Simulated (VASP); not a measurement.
# AlOs (Pm-3m) in VASP: a series of runs, part 2 of 2

VASP 6.6.1. Earlier steps stand in the parts before.

### 4 Single point, PBEsol

The input, INCAR:

```
PREC = Accurate
ENCUT = 520
EDIFF = 1E-6
ISMEAR = -1
SIGMA = 0.08
LREAL = F
LASPH = T
NELM = 80
ALGO = Normal
ISIF = 2
LWAVE = F
LCHARG = F
GGA = PS
NBANDS = 12
```

The input, KPOINTS:

```
Automatic mesh
0
Gamma
  10 10 10
```

The input, POSCAR:

```
AlOs
1.0
    2.9933143506      0.0000000000      0.0000000000
    0.0000000000      2.9933143506      0.0000000000
    0.0000000000      0.0000000000      2.9933143506
Al Os
1 1
Direct
    0.0000000000      0.0000000000      0.0000000000
    0.5000000000      0.5000000000      0.5000000000
```

Started as:

```sh
cat potpaw_PBE.64/Al/POTCAR potpaw_PBE.64/Os/POTCAR > POTCAR
mpirun -np 1 vasp_std > vasp.out
```

Run time: 10 s. Hardware: 1 thread of AMD EPYC 7R13 (Zen 3), shared host; peak memory 0.12 GiB.

The run converged. Its results:

- Free energy: -17.0924 eV
- Pressure: 0.5 GPa
- Band gap on the k mesh: zero (an odd number of electrons rules out a gap without spin polarisation)

Levels at points of the mesh, in eV from the Fermi level:
```
           k point  band 2  band 3  band 4  band 5  band 6  band 7  band 8  band 9  band 10  band 11
(0.00, 0.00, 0.00)   -4.26   -4.26    0.38    0.38    0.38    5.60    5.60    5.60    11.53    11.53
(0.50, 0.00, 0.00)   -5.98   -3.36   -1.89   -1.89    0.73    2.57    7.03   10.52    10.52    12.82
(0.50, 0.50, 0.00)   -4.17   -1.91   -1.91   -1.35   -1.35    2.15    4.41    7.34    10.25    13.98
(0.50, 0.50, 0.50)   -5.31   -5.31    2.24    2.28    2.28    3.47    3.47    3.47     8.61     9.84
```

Caveat: the PAW data sets were made with another functional, which shifts forces and pressure a little; spin-orbit coupling is left out, which moves the levels of the heavy elements.

### 5 Single point, PBEsol+U

This run uses another cell than the first one, of 13.33 Å³/atom.

The input, INCAR:

```
SYSTEM = AlOs
  ALGO = Normal
  EDIFF = 1E-6
  ENCUT = 520
  GGA = PS
  ISIF = 2
  ISMEAR = -1
  LASPH = .TRUE.
  LCHARG = .FALSE.
  LDAU = .TRUE.
  LDAUJ = 0 0
  LDAUL = -1 2
  LDAUPRINT = 1
  LDAUTYPE = 2
  LDAUU = 0 2
  LMAXMIX = 4
  LREAL = .FALSE.
  LWAVE = .FALSE.
  NBANDS = 12
  NELM = 150
  PREC = Accurate
  SIGMA = 0.08
```

The input, KPOINTS:

```
Automatic mesh
0
Gamma
  10 10 10
  0.5 0.5 0.5
```

The input, POSCAR:

```
AlOs
1.0
    2.9873771502      0.0000000000      0.0000000000
    0.0000000000      2.9873771502      0.0000000000
    0.0000000000      0.0000000000      2.9873771502
Al Os
1 1
Direct
    0.0000000000      0.0000000000      0.0000000000
    0.5000000000      0.5000000000      0.5000000000
```

Started as:

```sh
cat potpaw_PBE.64/Al/POTCAR potpaw_PBE.64/Os/POTCAR > POTCAR
mpirun -np 1 vasp_std > vasp.out
```

Run time: 7.6 s. Hardware: 1 thread of AMD EPYC 7R13 (Zen 3), shared host; peak memory 0.11 GiB.

The run converged. Its results:

```yaml
Free_energy: -14.8507 eV
Pressure: -0.6 GPa
Band_gap_on_the_k_mesh: zero (an odd number of electrons rules out a gap without spin polarisation)
```

Levels at points of the mesh, in eV from the Fermi level:
| k point | band 2 | band 3 | band 4 | band 5 | band 6 | band 7 | band 8 | band 9 | band 10 | band 11 |
| --- | --- | --- | --- | --- | --- | --- | --- | --- | --- | --- |
| (0.05, 0.05, 0.05) | -3.98 | -3.98 | 0.12 | 0.21 | 0.21 | 5.85 | 5.85 | 5.85 | 11.82 | 11.82 |

Eigenvalues of the final occupation matrices:
```
    site  spin  trace               eigenvalues
site 2 d     1   3.27  0.55 0.55 0.72 0.72 0.72
site 2 d     2   3.27  0.55 0.55 0.72 0.72 0.72
```

Caveat: the PAW data sets were made with another functional, which shifts forces and pressure a little; spin-orbit coupling is left out, which moves the levels of the heavy elements; U without spin polarisation on a metal has little footing; the U is typed as a test and isn't derived for this compound.

### 6 Relaxation of cell and atoms, PBEsol

This run uses another cell than the first one, of 13.47 Å³/atom.

The input, INCAR:

```
PREC = Accurate
ENCUT = 600
EDIFF = 1E-6
ISMEAR = -1
SIGMA = 0.08
LREAL = F
LASPH = T
NELM = 80
ALGO = Normal
ISIF = 3
LWAVE = F
LCHARG = F
GGA = PS
IBRION = 2
NSW = 100
EDIFFG = -0.002
```

The input, KPOINTS:

```
regular mesh
0
Gamma
  10 10 10
```

The input, POSCAR:

```
AlOs
1.0
    2.9979119800      0.0000000000      0.0000000000
    0.0000000000      2.9979119800      0.0000000000
    0.0000000000      0.0000000000      2.9979119800
Al Os
1 1
Direct
    0.0000000000      0.0000000000      0.0000000000
    0.5000000000      0.5000000000      0.5000000000
```

Potentials or basis: VASP PAW PBE potentials, release 64 (Al, Os).

Started as:

```sh
cat potpaw_PBE.64/Al/POTCAR potpaw_PBE.64/Os/POTCAR > POTCAR
mpirun -np 1 vasp_std > vasp.out
```

Run time: 18 s. Hardware: 1 thread of AMD EPYC 7R13 (Zen 3), shared host; peak memory 0.13 GiB.

The run converged. Its results:

| Item | Value |
| --- | --- |
| Free energy | -17.0925 eV |
| Relaxed volume | 13.44 Å³/atom |
| Relaxed cell | a = 2.995 Å, b = 2.995 Å, c = 2.995 Å, α = 90.00°, β = 90.00°, γ = 90.00° |
| Space group after relaxing (to 0.1 Å) | Pm-3m (No. 221) |
| Energy gained by relaxing | 0.1 meV/atom |
| Ionic steps | 3 |
| Pressure after relaxing | 0.0 GPa |
| Band gap on the k mesh | zero (an odd number of electrons rules out a gap without spin polarisation) |

Step by step:
| step | energy change (eV) | largest force (eV/Å) | pressure (GPa) | volume (Å³) |
| --- | --- | --- | --- | --- |
| 1 | 0.0000 | 0.0000 | -0.62 | 26.94 |
| 2 | 0.0004 | 0.0000 | 1.31 | 26.74 |
| 3 | -0.0001 | 0.0000 | 0.01 | 26.88 |

Final structure:
```
Al Os
1.0
     2.99544    0.00000    0.00000
     0.00000    2.99544    0.00000
     0.00000    0.00000    2.99544
Al Os
1 1
Direct
  0.00000 0.00000 0.00000
  0.50000 0.50000 0.50000
```

Levels at points of the mesh, in eV from the Fermi level:
```
           k point  band 3  band 4  band 5  band 6  band 7  band 8  band 9
(0.00, 0.00, 0.00)   -4.25    0.38    0.38    0.38    5.59    5.59    5.59
(0.50, 0.00, 0.00)   -3.35   -1.88   -1.88    0.72    2.56    7.03   10.51
(0.50, 0.50, 0.00)   -1.90   -1.90   -1.35   -1.35    2.14    4.40    7.31
(0.50, 0.50, 0.50)   -5.30    2.23    2.28    2.28    3.47    3.47    3.47
```

Caveat: the PAW data sets were made with another functional, which shifts forces and pressure a little; spin-orbit coupling is left out, which moves the levels of the heavy elements.

### 7 Relaxation of cell and atoms, PBEsol+U

This run uses another cell than the first one, of 13.47 Å³/atom.

The input, INCAR:

```
PREC = Accurate
ENCUT = 600
EDIFF = 1E-7
ISMEAR = -1
SIGMA = 0.08
LREAL = False
LASPH = True
NELM = 150
ALGO = Normal
ISIF = 3
LWAVE = False
LCHARG = False
LMAXMIX = 4
LDAU = True
LDAUTYPE = 2
LDAUL = -1 2
LDAUU = 0 2
LDAUJ = 0 0
LDAUPRINT = 1
GGA = PS
IBRION = 2
NSW = 100
EDIFFG = -0.002
```

The input, KPOINTS:

```
Automatic mesh
0
Gamma
  10 10 10
  0.5 0.5 0.5
```

POSCAR is that of step 6.

Potentials or basis: VASP PAW PBE potentials, release 64 (Al, Os).

Started as:

```sh
cat potpaw_PBE.64/Al/POTCAR potpaw_PBE.64/Os/POTCAR > POTCAR
mpirun -np 1 vasp_std > vasp.out
```

OUTCAR:

```text
PREC = Accurate
   ENCUT = 600
   EDIFF = 1E-7
   ISMEAR = -1
   LREAL = False
   LASPH = True
   NELM = 150
   ISIF = 3
   GGA = PS
   IBRION = 2
   NSW = 100
   EDIFFG = -0.002

 ion  position               nearest neighbor table
   1  0.000  0.000  0.000-   2 2.60   2 2.60   2 2.60   2 2.60   2 2.60   2 2.60   2 2.60   2 2.60

   2  0.500  0.500  0.500-   1 2.60   1 2.60   1 2.60   1 2.60   1 2.60   1 2.60   1 2.60   1 2.60

  LATTYP: Found a simple cubic cell.
 ALAT       =     2.9979119800

  Lattice vectors:

 A1 = (   2.9979119800,   0.0000000000,   0.0000000000)
 A2 = (   0.0000000000,   2.9979119800,   0.0000000000)
 A3 = (   0.0000000000,   0.0000000000,   2.9979119800)

Analysis of symmetry for initial positions (statically):
=====================================================================
 Subroutine PRICEL returns:
 Original cell was already a primitive cell.

 Routine SETGRP: Setting up the symmetry group for a
 simple cubic supercell.

 Subroutine GETGRP returns: Found 48 space group operations
 (whereof 48 operations were pure point group operations)
 out of a pool of 48 trial point group operations.

The static configuration has the point symmetry O_h .

Analysis of symmetry for dynamics (positions and initial velocities):
=====================================================================
 Subroutine PRICEL returns:
 Original cell was already a primitive cell.

 Routine SETGRP: Setting up the symmetry group for a
 simple cubic supercell.

 Subroutine GETGRP returns: Found 48 space group operations
 (whereof 48 operations were pure point group operations)
 out of a pool of 48 trial point group operations.

[... 235 lines left out ...]
spin component  2

  0.7239 -0.0000  0.0000 -0.0000 -0.0000
 -0.0000  0.7239 -0.0000 -0.0000 -0.0000
  0.0000 -0.0000  0.5471 -0.0000  0.0000
 -0.0000 -0.0000 -0.0000  0.7239 -0.0000
 -0.0000 -0.0000  0.0000 -0.0000  0.5471

 occupancies and eigenvectors

  o =  0.5471  v =  0.0000 -0.0000 -0.4723  0.0000  0.8814  0.0000  0.0000  0.0000  0.0000  0.0000      0.0000  0.0000  0.0000  0.0000  0.0000  0.0000  0.0000  0.0000  0.0000  0.0000
  o =  0.5471  v =  0.0000  0.0000  0.0000  0.0000  0.0000  0.0000 -0.0000 -0.4723  0.0000  0.8814      0.0000  0.0000  0.0000  0.0000  0.0000  0.0000  0.0000  0.0000  0.0000  0.0000
  o =  0.5471  v =  0.0000 -0.0000 -0.8814 -0.0000 -0.4723  0.0000  0.0000  0.0000  0.0000  0.0000      0.0000  0.0000  0.0000  0.0000  0.0000  0.0000  0.0000  0.0000  0.0000  0.0000
  o =  0.5471  v =  0.0000  0.0000  0.0000  0.0000  0.0000  0.0000 -0.0000 -0.8814 -0.0000 -0.4723      0.0000  0.0000  0.0000  0.0000  0.0000  0.0000  0.0000  0.0000  0.0000  0.0000
  o =  0.7239  v =  0.0000  0.0000  0.0000  0.0000  0.0000  1.0000  0.0000  0.0000  0.0000  0.0000      0.0000  0.0000  0.0000  0.0000  0.0000  0.0000  0.0000  0.0000  0.0000  0.0000
  o =  0.7239  v =  1.0000  0.0000  0.0000  0.0000  0.0000  0.0000  0.0000  0.0000  0.0000  0.0000      0.0000  0.0000  0.0000  0.0000  0.0000  0.0000  0.0000  0.0000  0.0000  0.0000
  o =  0.7239  v =  0.0000  0.9946 -0.0000  0.1037 -0.0000  0.0000  0.0000  0.0000  0.0000  0.0000      0.0000  0.0000  0.0000  0.0000  0.0000  0.0000  0.0000  0.0000  0.0000  0.0000
  o =  0.7239  v =  0.0000  0.0000  0.0000  0.0000  0.0000  0.0000  0.9946 -0.0000  0.1037 -0.0000      0.0000  0.0000  0.0000  0.0000  0.0000  0.0000  0.0000  0.0000  0.0000  0.0000
  o =  0.7239  v =  0.0000  0.0000  0.0000  0.0000  0.0000  0.0000  0.1037  0.0000 -0.9946  0.0000      0.0000  0.0000  0.0000  0.0000  0.0000  0.0000  0.0000  0.0000  0.0000  0.0000
  o =  0.7239  v =  0.0000  0.1037  0.0000 -0.9946  0.0000  0.0000  0.0000  0.0000  0.0000  0.0000      0.0000  0.0000  0.0000  0.0000  0.0000  0.0000  0.0000  0.0000  0.0000  0.0000

--------------------------------------- Ionic step        3  -------------------------------------------

 number of electron      11.0000002 magnetization

 Free energy of the ion-electron system (eV)
  ---------------------------------------------------
  ext. energy  EPLUGINS =         0.00000000
  ---------------------------------------------------
  free energy    TOTEN  =       -14.84996754 eV

  energy without entropy =      -14.81733109  energy(sigma->0) =      -14.83364932

 E-fermi :   8.8411     XC(G=0): -12.7689

 val. band max:        8.8295153235   @ k =   0.4500   0.3500   0.3500
 cond. band min:       8.8860148623   @ k =   0.4500   0.3500   0.1500
 fundamental gap:      0.0564995388
 Fermi energy:         8.8411136794

 k-point     1 :       0.0500    0.0500    0.0500
  band No.  band energies     occupation
      1      -1.8360      2.00000
      2       4.8520      2.00000
      3       4.8520      2.00000
      4       8.9657      0.34792
      5       9.0490      0.13850
      6       9.0490      0.13849
      7      14.6983      0.00000
      8      14.6987      0.00000
      9      14.6987      0.00000
[... 265 lines left out ...]
 k-point    24 :       0.4500    0.3500    0.1500
  band No.  band energies     occupation
      1       2.4409      2.00000
      2       4.4196      2.00000
      3       5.5012      2.00000
      4       6.5086      2.00000
      5       8.1776      1.99950
      6       8.8860      0.72651
      7      11.9114      0.00000
      8      14.7540      0.00000
      9      16.0362      0.00000

 [... further k-points ...]
[... 5 lines left out ...]
  --------------------------------------------------------------------------------------
  -------------------------------------------------------------------------------------
  Total       -0.0012543     -0.0012543     -0.0012543     -0.0000000      0.0000000     -0.0000000
  in kB       -0.0755453     -0.0755453     -0.0755453     -0.0000000      0.0000000     -0.0000000
  external PRESSURE =      -0.0755453 kB  Pullay stress =       0.0000000 kB
[... 17 lines left out ...]
  FREE ENERGIE OF THE ION-ELECTRON SYSTEM (eV)
  ---------------------------------------------------
  free  energy   TOTEN  =       -14.8499675417 eV

  energy  without entropy=      -14.8173310887  energy(sigma->0) =      -14.83364932

 reached required accuracy - stopping structural energy minimisation
```

Wall time 16 s (1 thread of AMD EPYC 7R13 (Zen 3), shared host); peak memory 0.13 GiB.

Results:

```yaml
Free_energy: -14.8500 eV
Relaxed_volume: 13.30 Å³/atom
Relaxed_cell: a = 2.985 Å, b = 2.985 Å, c = 2.985 Å, α = 90.00°, β = 90.00°, γ = 90.00°
Space_group_after_relaxing_to_0.1_Å: Pm-3m (No. 221)
Energy_gained_by_relaxing: 1.7 meV/atom
Ionic_steps: 3
Pressure_after_relaxing: 0.0 GPa
Band_gap_on_the_k_mesh: zero (an odd number of electrons rules out a gap without spin polarisation)
```

Step by step:
```csv
step,energy change (eV),largest force (eV/Å),pressure (GPa),volume (Å³)
1,0.0000,0.0000,-3.18,26.94
2,0.0112,0.0000,7.06,25.91
3,-0.0035,0.0000,-0.01,26.60
```

Final structure:
```cif
data_structure
_symmetry_space_group_name_H-M 'P 1'
_symmetry_Int_Tables_number 1
_cell_length_a 2.9852
_cell_length_b 2.9852
_cell_length_c 2.9852
_cell_angle_alpha 90.000
_cell_angle_beta 90.000
_cell_angle_gamma 90.000
_cell_volume 26.60
loop_
_atom_site_label
_atom_site_type_symbol
_atom_site_fract_x
_atom_site_fract_y
_atom_site_fract_z
_atom_site_occupancy
Al1 Al 0.00000 0.00000 0.00000 1
Os1 Os 0.50000 0.50000 0.50000 1
```

Eigenvalues of the final occupation matrices:
```csv
site,spin,trace,eigenvalues
site 2 d,1,3.27,0.55 0.55 0.72 0.72 0.72
site 2 d,2,3.27,0.55 0.55 0.72 0.72 0.72
```

Caveat: the PAW data sets were made with another functional, which shifts forces and pressure a little; spin-orbit coupling is left out, which moves the levels of the heavy elements; U without spin polarisation on a metal has little footing; the U is typed as a test and isn't derived for this compound.

### 8 The runs side by side

```csv
task,level,U,cell,k mesh,cutoff (eV),gap on the mesh (eV),pressure (GPa),relaxed volume (Å³/atom)
single point,PBEsol,-,"a = 2.993 Å, 2 atoms",10 × 10 × 10,520,none,0.5,-
single point,PBEsol+U,Os d U = 2.0 eV,"a = 2.987 Å, 2 atoms","10 × 10 × 10, shifted",520,none,-0.6,-
relaxation of cell and atoms,PBEsol,-,"relaxed from a = 2.998 Å, 2 atoms",10 × 10 × 10,600,none,0.0,13.44
relaxation of cell and atoms,PBEsol+U,Os d U = 2.0 eV,"relaxed from a = 2.998 Å, 2 atoms","10 × 10 × 10, shifted",600,none,0.0,13.30
```

Alike in all rows: potentials or basis VASP PAW PBE potentials, release 64 (Al, Os); no spin polarisation; smearing fermi-dirac 0.08 eV.

Caveats: the PAW data sets were made with another functional, which shifts forces and pressure a little; spin-orbit coupling is left out, which moves the levels of the heavy elements; U without spin polarisation on a metal has little footing (at least some runs); the U is typed as a test and isn't derived for this compound (at least some runs).

Absolute energies hang on the potentials; compare differences alone.
